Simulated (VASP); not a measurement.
# Bi: molecular dynamics of the melt

Bi, R-3m (no. 166), 36 atoms in the cell. PBEsol, molecular dynamics; PAW potentials Bi (PBE set).

Ensemble: NVT; Target temperature (K): 600; Tags of the pair correlation: defaults; Volume scaled by: 1.13.

## Input

INCAR.step1:
```
SYSTEM = Bi
  GGA = PS
  PREC = Normal
  ENCUT = 260
  EDIFF = 1E-5
  NELMIN = 4
  NELM = 60
  ALGO = Fast
  LREAL = Auto
  LASPH = .True.
  ISMEAR = -1
  SIGMA = 0.052
  ISYM = 0
  LWAVE = .False.
  LCHARG = .False.
  IBRION = 0
  POTIM = 4.0
  ISIF = 2
  RANDOM_SEED = 885408 0 0
  NSW = 150
  TEBEG = 1200
  TEEND = 1200
  MDALGO = 0
  SMASS = -1
  NBLOCK = 5
  NCORE = 4
```

INCAR.step2, as INCAR.step1 but for:
```
- NSW = 150
- TEEND = 1200
+ NSW = 100
+ TEEND = 600
```

INCAR.step3, as INCAR.step2 but for:
```
- NSW = 100
- TEBEG = 1200
- MDALGO = 0
- SMASS = -1
- NBLOCK = 5
+ NSW = 400
+ TEBEG = 600
+ MDALGO = 2
+ SMASS = 0
```

KPOINTS:
```
k-points
0
Monkhorst-Pack
  1 2 1
```

POSCAR.step1:
```
Bi
1.0
   14.1707018496      0.0000000000      0.0000000000
    0.0000000000      8.1814585275      0.0000000000
    0.0000000000      0.0000000000     12.3052312863
Bi
36
Direct
    0.0000000000      0.0000000000      0.7660000000
    0.3333333333      0.0000000000      0.7660000000
    0.6666666667      0.0000000000      0.7660000000
    0.1666666667      0.5000000000      0.7660000000
    0.5000000000      0.5000000000      0.7660000000
    0.8333333333      0.5000000000      0.7660000000
    0.0000000000      0.3333333334      0.9006666667
    0.3333333333      0.3333333334      0.9006666667
    0.6666666667      0.3333333334      0.9006666667
    0.1666666666      0.8333333334      0.9006666667
    0.5000000000      0.8333333334      0.9006666667
    0.8333333333      0.8333333334      0.9006666667
    0.1666666667      0.1666666666      0.0993333333
    0.5000000000      0.1666666666      0.0993333333
    0.8333333333      0.1666666666      0.0993333333
    0.0000000000      0.6666666666      0.0993333333
    0.3333333334      0.6666666666      0.0993333333
    0.6666666667      0.6666666666      0.0993333333
    0.0000000000      0.0000000000      0.2340000000
    0.3333333333      0.0000000000      0.2340000000
    0.6666666667      0.0000000000      0.2340000000
    0.1666666667      0.5000000000      0.2340000000
    0.5000000000      0.5000000000      0.2340000000
    0.8333333333      0.5000000000      0.2340000000
    0.0000000000      0.3333333334      0.4326666667
    0.3333333333      0.3333333334      0.4326666667
    0.6666666667      0.3333333334      0.4326666667
    0.1666666666      0.8333333334      0.4326666667
    0.5000000000      0.8333333334      0.4326666667
    0.8333333333      0.8333333334      0.4326666667
    0.1666666667      0.1666666666      0.5673333333
    0.5000000000      0.1666666666      0.5673333333
    0.8333333333      0.1666666666      0.5673333333
    0.0000000000      0.6666666666      0.5673333333
    0.3333333334      0.6666666666      0.5673333333
    0.6666666667      0.6666666666      0.5673333333
```

Commands (each step's output is kept before the next begins):
```
cat potpaw_PBE.64/Bi/POTCAR > POTCAR
cp INCAR.step1 INCAR
cp POSCAR.step1 POSCAR
mpirun -np 8 vasp_std > vasp.out
cp CONTCAR POSCAR
cp INCAR.step2 INCAR
mpirun -np 8 vasp_std > vasp.out
cp CONTCAR POSCAR
cp INCAR.step3 INCAR
mpirun -np 8 vasp_std > vasp.out
```

## Result

- First-shell coordination: Bi-Bi 6.9
- Mean pressure (GPa): -2.41
- Mean temperature (K): 599
- Spread of the conserved energy (meV/atom): 0.16
- Rise of the mean potential energy above the start (meV/atom): -29.6
- Electronic steps per ionic step after the first: 4.9

Course of the run:

| Time (fs) | Temperature (K) | Potential energy less the first (meV/atom) | Conserved energy less the first (meV/atom) |
|---|---|---|---|
| 4 | 645 | 0.0 | 0.00 |
| 124 | 529 | -25.9 | 0.00 |
| 244 | 600 | -21.6 | 0.02 |
| 368 | 722 | -17.7 | 0.01 |
| 500 | 668 | -15.9 | 0.01 |
| 620 | 717 | -10.5 | 0.01 |
| 740 | 658 | -23.2 | -0.00 |
| 864 | 589 | -33.1 | 0.02 |
| 984 | 535 | -33.8 | 0.06 |
| 1104 | 508 | -40.1 | 0.07 |
| 1236 | 519 | -47.4 | 0.08 |
| 1360 | 602 | -35.8 | 0.12 |
| 1480 | 543 | -38.5 | 0.15 |
| 1600 | 566 | -38.0 | 0.14 |

First peak of the pair correlation:

| Pair | Distance (Å) | Height | First minimum (Å) | Coordination |
|---|---|---|---|---|
| Bi-Bi | 3.21 | 2.58 | 4.03 | 6.9 |

Mean square displacement (Å²):

| Time (fs) | Bi |
|---|---|
| 4 | 0.00 |
| 72 | 0.03 |
| 144 | 0.12 |
| 212 | 0.21 |
| 280 | 0.29 |
| 352 | 0.37 |
| 420 | 0.44 |
| 488 | 0.52 |
| 560 | 0.61 |
| 628 | 0.69 |

REPORT:
```
MDALGO =   2
               SCALING =       0
                 CNEXP =     9.000   14.000
           RANDOM_SEED =            885408                0                0

   original number of atomic DOF:        105
   number of independent constraints:      0
   number of active DOF:                 105

========================================
         MD step No.       1
========================================

  >Energies
                    E_tot             E_pot             E_kin               EPS                ES
   e_b>   -0.13606140E+03   -0.14440792E+03    0.29175713E+01    0.00000000E+00    0.54289530E+01

  >Temperature
               T_sim     T_inst
   tmprt>    600.000    644.891

  >Thermostat:
           s(n+1) sdot(n+1)      s(n)   sdot(n)        Qs
   s_b>   1.00049   0.00099   1.00000   0.00000   0.33830

           RANDOM_SEED =            885408                0                0

[... steps left out ...]

========================================
         MD step No.     400
========================================

  >Energies
                    E_tot             E_pot             E_kin               EPS                ES
   e_b>   -0.13605649E+03   -0.14577700E+03    0.25624671E+01    0.39717115E-02    0.71540704E+01

  >Temperature
               T_sim     T_inst
   tmprt>    600.000    566.400

  >Thermostat:
           s(n+1) sdot(n+1)      s(n)   sdot(n)        Qs
   s_b>   1.32167   0.00356   1.31776   0.00425   0.33830

           RANDOM_SEED =            885408                0                0
```

REPORT.step1:
```
RANDOM_SEED =            885408                0                0

           RANDOM_SEED =            885408                0                0

           RANDOM_SEED =            885408                0                0

           RANDOM_SEED =            885408                0                0

           RANDOM_SEED =            885408                0                0

           RANDOM_SEED =            885408                0                0

           RANDOM_SEED =            885408                0                0

           RANDOM_SEED =            885408                0                0

           RANDOM_SEED =            885408                0                0

           RANDOM_SEED =            885408                0                0

           RANDOM_SEED =            885408                0                0

           RANDOM_SEED =            885408                0                0

           RANDOM_SEED =            885408                0                0

           RANDOM_SEED =            885408                0                0

           RANDOM_SEED =            885408                0                0

[... 9 lines left out ...]

           RANDOM_SEED =            885408                0                0

           RANDOM_SEED =            885408                0                0

           RANDOM_SEED =            885408                0                0

           RANDOM_SEED =            885408                0                0

           RANDOM_SEED =            885408                0                0

           RANDOM_SEED =            885408                0                0

           RANDOM_SEED =            885408                0                0

           RANDOM_SEED =            885408                0                0

           RANDOM_SEED =            885408                0                0

           RANDOM_SEED =            885408                0                0

           RANDOM_SEED =            885408                0                0
```

REPORT.step2:
```
RANDOM_SEED =            885408                0                0

           RANDOM_SEED =            885408                0                0

           RANDOM_SEED =            885408                0                0

           RANDOM_SEED =            885408                0                0

           RANDOM_SEED =            885408                0                0

           RANDOM_SEED =            885408                0                0

           RANDOM_SEED =            885408                0                0

           RANDOM_SEED =            885408                0                0

           RANDOM_SEED =            885408                0                0

           RANDOM_SEED =            885408                0                0

           RANDOM_SEED =            885408                0                0

           RANDOM_SEED =            885408                0                0

           RANDOM_SEED =            885408                0                0

           RANDOM_SEED =            885408                0                0

           RANDOM_SEED =            885408                0                0

           RANDOM_SEED =            885408                0                0

           RANDOM_SEED =            885408                0                0

           RANDOM_SEED =            885408                0                0

           RANDOM_SEED =            885408                0                0

           RANDOM_SEED =            885408                0                0

           RANDOM_SEED =            885408                0                0
```

OSZICAR:
```
N       E                     dE             d eps       ncg     rms          rms(c)
DAV:   1     0.642256138918E+03    0.64226E+03   -0.40552E+04   220   0.728E+02
DAV:   2    -0.598825923931E+02   -0.70214E+03   -0.68377E+03   264   0.143E+02
DAV:   3    -0.139610986742E+03   -0.79728E+02   -0.77868E+02   272   0.529E+01
DAV:   4    -0.144805752947E+03   -0.51948E+01   -0.51647E+01   328   0.140E+01
DAV:   5    -0.144902259717E+03   -0.96507E-01   -0.96105E-01   288   0.229E+00    0.100E+01
RMM:   6    -0.144538708006E+03    0.36355E+00   -0.51042E-01   230   0.105E+00    0.592E+00
RMM:   7    -0.144434645411E+03    0.10406E+00   -0.42259E-01   222   0.117E+00    0.135E+00
RMM:   8    -0.144406163693E+03    0.28482E-01   -0.16981E-01   248   0.721E-01    0.407E-01
RMM:   9    -0.144407458739E+03   -0.12950E-02   -0.36144E-02   287   0.330E-01    0.291E-01
RMM:  10    -0.144407844902E+03   -0.38616E-03   -0.46294E-03   272   0.107E-01    0.117E-01
RMM:  11    -0.144407914627E+03   -0.69726E-04   -0.11470E-03   269   0.504E-02    0.213E-02
RMM:  12    -0.144407917658E+03   -0.30304E-05   -0.28041E-04   248   0.211E-02    0.130E-02
[... left out ...]
    399 T=   567. E= -.13605650E+03 F= -.14575680E+03 E0= -.14566000E+03  EK= 0.25658E+01 SP= 0.71E+01 SK= 0.54E-02
[... last step whole ...]
       N       E                     dE             d eps       ncg     rms          rms(c)
DAV:   1    -0.145776507406E+03   -0.19712E-01   -0.72326E-03   378   0.114E+00    0.162E-02
RMM:   2    -0.145776920001E+03   -0.41259E-03   -0.41785E-03   258   0.936E-02    0.327E-03
RMM:   3    -0.145776985364E+03   -0.65364E-04   -0.65292E-04   271   0.402E-02    0.298E-03
RMM:   4    -0.145776996474E+03   -0.11109E-04   -0.11827E-04   203   0.174E-02    0.307E-03
RMM:   5    -0.145776998942E+03   -0.24680E-05   -0.27007E-05   154   0.794E-03
    400 T=   566. E= -.13605649E+03 F= -.14577700E+03 E0= -.14567969E+03  EK= 0.25625E+01 SP= 0.72E+01 SK= 0.40E-02
```

OSZICAR.step1:
```
N       E                     dE             d eps       ncg     rms          rms(c)
DAV:   1     0.631829246648E+03    0.63183E+03   -0.40511E+04   220   0.729E+02
DAV:   2    -0.712063108283E+02   -0.70304E+03   -0.68295E+03   264   0.141E+02
DAV:   3    -0.148162278111E+03   -0.76956E+02   -0.75654E+02   256   0.523E+01
DAV:   4    -0.152996727155E+03   -0.48344E+01   -0.48036E+01   320   0.135E+01
DAV:   5    -0.153069210607E+03   -0.72483E-01   -0.72341E-01   288   0.201E+00    0.874E+00
RMM:   6    -0.152898326540E+03    0.17088E+00   -0.93537E-02   221   0.685E-01    0.517E+00
RMM:   7    -0.152803239814E+03    0.95087E-01   -0.26024E-01   221   0.114E+00    0.314E-01
RMM:   8    -0.152809368648E+03   -0.61288E-02   -0.54210E-02   242   0.534E-01    0.250E-01
RMM:   9    -0.152810643669E+03   -0.12750E-02   -0.12386E-02   293   0.223E-01    0.209E-01
RMM:  10    -0.152810511263E+03    0.13241E-03   -0.81417E-04   265   0.523E-02    0.152E-01
RMM:  11    -0.152810225402E+03    0.28586E-03   -0.45748E-04   222   0.434E-02    0.343E-02
RMM:  12    -0.152810236735E+03   -0.11333E-04   -0.19810E-04   273   0.265E-02    0.294E-02
[... left out ...]
    149 T=  1152. E= -.13837519E+03 F= -.14358495E+03 E0= -.14350108E+03  EK= 0.52098E+01 SP= 0.00E+00 SK= 0.00E+00
[... last step whole ...]
       N       E                     dE             d eps       ncg     rms          rms(c)
DAV:   1    -0.143538735693E+03    0.46211E-01   -0.18993E-02   384   0.165E+00    0.229E-02
RMM:   2    -0.143539904352E+03   -0.11687E-02   -0.11820E-02   251   0.176E-01    0.740E-03
RMM:   3    -0.143540106443E+03   -0.20209E-03   -0.19901E-03   286   0.724E-02    0.109E-02
RMM:   4    -0.143540137513E+03   -0.31070E-04   -0.34180E-04   230   0.291E-02    0.996E-03
RMM:   5    -0.143540145340E+03   -0.78268E-05   -0.90381E-05   178   0.135E-02
    150 T=  1142. E= -.13837515E+03 F= -.14354015E+03 E0= -.14345584E+03  EK= 0.51650E+01 SP= 0.00E+00 SK= 0.00E+00
```

OSZICAR.step2:
```
N       E                     dE             d eps       ncg     rms          rms(c)
DAV:   1     0.650344127103E+03    0.65034E+03   -0.40532E+04   220   0.728E+02
DAV:   2    -0.593166728217E+02   -0.70966E+03   -0.69021E+03   264   0.143E+02
DAV:   3    -0.139006846023E+03   -0.79690E+02   -0.78204E+02   272   0.531E+01
DAV:   4    -0.143897277036E+03   -0.48904E+01   -0.48538E+01   304   0.137E+01
DAV:   5    -0.144045645833E+03   -0.14837E+00   -0.14765E+00   304   0.236E+00    0.103E+01
RMM:   6    -0.143647959026E+03    0.39769E+00   -0.44703E-01   228   0.104E+00    0.605E+00
RMM:   7    -0.143516182540E+03    0.13178E+00   -0.45706E-01   227   0.126E+00    0.854E-01
RMM:   8    -0.143514444592E+03    0.17379E-02   -0.15397E-01   264   0.689E-01    0.440E-01
RMM:   9    -0.143513636152E+03    0.80844E-03   -0.22738E-02   274   0.284E-01    0.336E-01
RMM:  10    -0.143513850499E+03   -0.21435E-03   -0.49527E-03   242   0.108E-01    0.134E-01
RMM:  11    -0.143513999286E+03   -0.14879E-03   -0.16644E-03   275   0.635E-02    0.519E-02
RMM:  12    -0.143514004097E+03   -0.48115E-05   -0.33828E-04   270   0.263E-02    0.109E-02
[... left out ...]
     97 T=   627. E= -.14149028E+03 F= -.14432728E+03 E0= -.14422618E+03  EK= 0.28370E+01 SP= 0.00E+00 SK= 0.00E+00
     99 T=   635. E= -.14149036E+03 F= -.14436263E+03 E0= -.14426215E+03  EK= 0.28723E+01 SP= 0.00E+00 SK= 0.00E+00
[... last step whole ...]
       N       E                     dE             d eps       ncg     rms          rms(c)
DAV:   1    -0.144383904792E+03   -0.21280E-01   -0.41069E-03   272   0.122E+00    0.179E-02
RMM:   2    -0.144384116291E+03   -0.21150E-03   -0.21813E-03   259   0.597E-02    0.810E-03
RMM:   3    -0.144384149887E+03   -0.33596E-04   -0.35145E-04   259   0.291E-02    0.389E-03
RMM:   4    -0.144384155919E+03   -0.60316E-05   -0.65848E-05   184   0.128E-02
    100 T=   640. E= -.14149034E+03 F= -.14438416E+03 E0= -.14428405E+03  EK= 0.28938E+01 SP= 0.00E+00 SK= 0.00E+00
```

Limits: 1600 fs of 36 atoms are too short for converged averages.

VASP 6.6.1 took 2490 s on 8 cores (AMD EPYC 9R14 (Zen 4)), a shared host.
